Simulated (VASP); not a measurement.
# NiPt (R-3m) in VASP: notebook, part 2 of 2

VASP 6.6.1. The steps go on from the part before.

## Step 3: Single point, PBEsol, collinear spin, ferromagnetic start

Contents of INCAR:

```
SYSTEM = NiPt
ALGO     = Fast           ! electronic algorithm
EDIFF    = 1E-6           ! SCF threshold, eV
ENCUT    = 520            ! plane-wave cutoff, eV
GGA      = PS             ! functional
ISIF     = 2              ! what is computed and relaxed
ISMEAR   = 0              ! smearing method
ISPIN    = 2              ! spin polarisation
LASPH    = .TRUE.         ! aspherical terms in the spheres
LCHARG   = .FALSE.        ! write CHGCAR
LMAXMIX  = 4              ! l up to which the mixer works
LORBIT   = 11             ! projections on sites
LREAL    = .FALSE.        ! projectors in reciprocal space
LWAVE    = .FALSE.        ! write WAVECAR
MAGMOM   = 1.28 0.75      ! initial moments
NBANDS   = 21             ! bands
NELM     = 150            ! most SCF steps
NUPDOWN  = 1.88           ! fixed moment
PREC     = Accurate       ! precision mode
SIGMA    = 0.1            ! smearing width, eV
```

Contents of KPOINTS:

```
k-points
0
G
  18 18 18
  0 0 0
```

Contents of POSCAR:

```
NiPt
1.0
    1.3535998424      0.7815012334      4.2296453483
   -1.3535998424      0.7815012334      4.2296453483
    0.0000000000     -1.5630024668      4.2296453483
Ni Pt
1 1
Direct
    0.0000000000      0.0000000000      0.0000000000
    0.5000000000      0.5000000000      0.5000000000
```

Potentials or basis: VASP PAW PBE potentials, release 64 (Ni, Pt).

Run with:

```console
$ cat potpaw_PBE.64/Ni/POTCAR potpaw_PBE.64/Pt/POTCAR > POTCAR
$ mpirun -np 1 vasp_std > vasp.out
```

OUTCAR:

```text
SYSTEM = NiPt
   EDIFF = 1E-6
   ENCUT = 520
   GGA = PS
   ISIF = 2
   ISMEAR = 0
   ISPIN = 2
   LASPH = .TRUE.
   LORBIT = 11
   LREAL = .FALSE.
   NELM = 150
   NUPDOWN = 1.88
   PREC = Accurate

 ion  position               nearest neighbor table
   1  0.000  0.000  0.000-   2 2.63   2 2.63   2 2.63   2 2.63   2 2.63   2 2.63
   2  0.500  0.500  0.500-   1 2.63   1 2.63   1 2.63   1 2.63   1 2.63   1 2.63

  LATTYP: Found a trigonal (rhomboedric) cell.
 ALAT       =     4.5091990956
 COS(alpha) =     0.8197763573

  Lattice vectors:

 A1 = (   1.3535998424,   0.7815012334,   4.2296453483)
 A2 = (  -1.3535998424,   0.7815012334,   4.2296453483)
 A3 = (   0.0000000000,  -1.5630024668,   4.2296453483)

Analysis of symmetry for initial positions (statically):
=====================================================================
 Subroutine PRICEL returns:
 Original cell was already a primitive cell.

 Routine SETGRP: Setting up the symmetry group for a
 trigonal (rhombohedral) supercell.

 Subroutine GETGRP returns: Found 12 space group operations
 (whereof 12 operations were pure point group operations)
 out of a pool of 12 trial point group operations.

The static configuration has the point symmetry D_3d.

Analysis of symmetry for dynamics (positions and initial velocities):
=====================================================================
 Subroutine PRICEL returns:
 Original cell was already a primitive cell.

 Routine SETGRP: Setting up the symmetry group for a
 trigonal (rhombohedral) supercell.

 Subroutine GETGRP returns: Found 12 space group operations
 (whereof 12 operations were pure point group operations)
 out of a pool of 12 trial point group operations.

The dynamic configuration has the point symmetry D_3d.

Analysis of structural, dynamic, and magnetic symmetry:
=====================================================================
 Subroutine PRICEL returns:
 Original cell was already a primitive cell.

 Routine SETGRP: Setting up the symmetry group for a
 trigonal (rhombohedral) supercell.

 Subroutine GETGRP returns: Found 12 space group operations
[... 149 lines left out ...]
  free energy    TOTEN  =       -12.89881058 eV

  energy without entropy =      -12.88610032  energy(sigma->0) =      -12.89245545

 E-fermi :   9.6476     XC(G=0): -13.3353

 val. band max:       11.0648241108   @ k =  -0.2778   0.5000   0.2778
 cond. band min:       9.6478555660   @ k =   0.4444   0.3333   0.1667
 fundamental gap:     -1.4169685448
 Fermi energy:        11.0711189261

 spin component 1

 k-point     1 :       0.0000    0.0000    0.0000
  band No.  band energies     occupation
      1       0.0472      1.00000
      2       3.3647      1.00000
      3       5.8512      1.00000
      4       5.8512      1.00000
      5       6.8742      1.00000
      6       6.8742      1.00000
[... 565 lines left out ...]
     20      33.0284      0.00000
     21      36.2838      0.00000

 [... further k-points ...]

 spin component 2

 k-point     1 :       0.0000    0.0000    0.0000
  band No.  band energies     occupation
      1       0.2249      1.00000
      2       3.7467      1.00000
      3       6.3698      1.00000
      4       6.3698      1.00000
      5       7.7735      1.00000
      6       7.7735      1.00000
[... 565 lines left out ...]
     20      33.2157      0.00000
     21      36.4840      0.00000

 [... further k-points ...]

------------------------ aborting loop because EDIFF is reached ----------------------------------------

  FORCE on cell =-STRESS in cart. coord.  units (eV):
  Direction    XX          YY          ZZ          XY          YZ          ZX
  --------------------------------------------------------------------------------------
  -------------------------------------------------------------------------------------
  Total       -0.5898348     -0.5898348     -0.6755025      0.0000000      0.0000000      0.0000000
  in kB      -35.2018754    -35.2018754    -40.3146044      0.0000000      0.0000000      0.0000000
  external PRESSURE =     -36.9061184 kB  Pullay stress =       0.0000000 kB

 VOLUME and BASIS-vectors are now :
 -----------------------------------------------------------------------------
  energy-cutoff  :      520.00
  volume of cell :       26.85
      direct lattice vectors                 reciprocal lattice vectors
     1.353599842  0.781501233  4.229645348     0.369385386  0.213264752  0.078808814
    -1.353599842  0.781501233  4.229645348    -0.369385386  0.213264752  0.078808814
     0.000000000 -1.563002467  4.229645348     0.000000000 -0.426529504  0.078808814

 POSITION                                       TOTAL-FORCE (eV/Angst)
 -----------------------------------------------------------------------------------
      0.00000      0.00000      0.00000         0.000000     -0.000000     -0.000000
      0.00000      0.00000      6.34447        -0.000000      0.000000      0.000000
 -----------------------------------------------------------------------------------
    total drift:                                0.000000      0.000000      0.000000

  FREE ENERGIE OF THE ION-ELECTRON SYSTEM (eV)
  ---------------------------------------------------
  free  energy   TOTEN  =       -12.8988105791 eV

  energy  without entropy=      -12.8861003178  energy(sigma->0) =      -12.89245545

 total charge

# of ion       s       p       d       tot
------------------------------------------
    1        0.444   0.444   8.236   9.124
    2        0.699   0.687   8.009   9.394
--------------------------------------------------
tot          1.142   1.131  16.245  18.519

 magnetization (x)

# of ion       s       p       d       tot
------------------------------------------
    1        0.015   0.012   1.111   1.138
    2        0.010   0.026   0.681   0.717
--------------------------------------------------
tot          0.025   0.038   1.792   1.855
```

OSZICAR:

```text
N       E                     dE             d eps       ncg     rms          rms(c)
DAV:   1     0.109096443073E+03    0.10910E+03   -0.89296E+03 50917   0.110E+03
DAV:   2    -0.935477104264E+01   -0.11845E+03   -0.10823E+03 50713   0.243E+02
DAV:   3    -0.145527663267E+02   -0.51980E+01   -0.50590E+01 56795   0.542E+01
DAV:   4    -0.146215836598E+02   -0.68817E-01   -0.68765E-01 55946   0.558E+00
DAV:   5    -0.146234426759E+02   -0.18590E-02   -0.18589E-02 58476   0.985E-01    0.187E+01
RMM:   6    -0.168234104944E+02   -0.22000E+01   -0.87407E+00 58940   0.292E+01    0.244E+01
RMM:   7    -0.129611463288E+02    0.38623E+01   -0.21463E+00 56703   0.132E+01    0.710E+00
RMM:   8    -0.129161802989E+02    0.44966E-01   -0.72012E-02 59987   0.204E+00    0.282E+00
RMM:   9    -0.129007464459E+02    0.15434E-01   -0.90087E-03 63002   0.893E-01    0.134E+00
RMM:  10    -0.128989023822E+02    0.18441E-02   -0.18671E-03 66662   0.323E-01    0.326E-01
RMM:  11    -0.128988859516E+02    0.16431E-04   -0.52582E-04 63796   0.159E-01    0.238E-01
RMM:  12    -0.128987913183E+02    0.94633E-04   -0.15110E-04 63724   0.810E-02    0.930E-02
RMM:  13    -0.128988111896E+02   -0.19871E-04   -0.43799E-05 75679   0.376E-02    0.370E-02
RMM:  14    -0.128988105791E+02    0.61053E-06   -0.52799E-06 64320   0.151E-02
   1 F= -.12898811E+02 E0= -.12892455E+02  d E =-.127103E-01  mag=     1.8800
```

Run time: 46 min. Hardware: 1 thread of Intel Xeon 8259CL, shared host; peak memory 0.66 GiB.

What came out:

| Item | Value |
| --- | --- |
| Free energy | -12.8988 eV |
| Pressure | -3.7 GPa |
| Net moment | 1.88 μB per cell |
| Site moments | Ni +1.14; Pt +0.72 μB |
| Valence electrons inside the program's atomic spheres | Ni 9.12; Pt 9.39 |

Caveat: the cell stands under tension; the PAW data sets were made with another functional, which shifts forces and pressure a little; spin-orbit coupling is left out, which moves the levels of the heavy elements; the total moment is fixed, so each spin has its own Fermi level and the state may be an excited one.
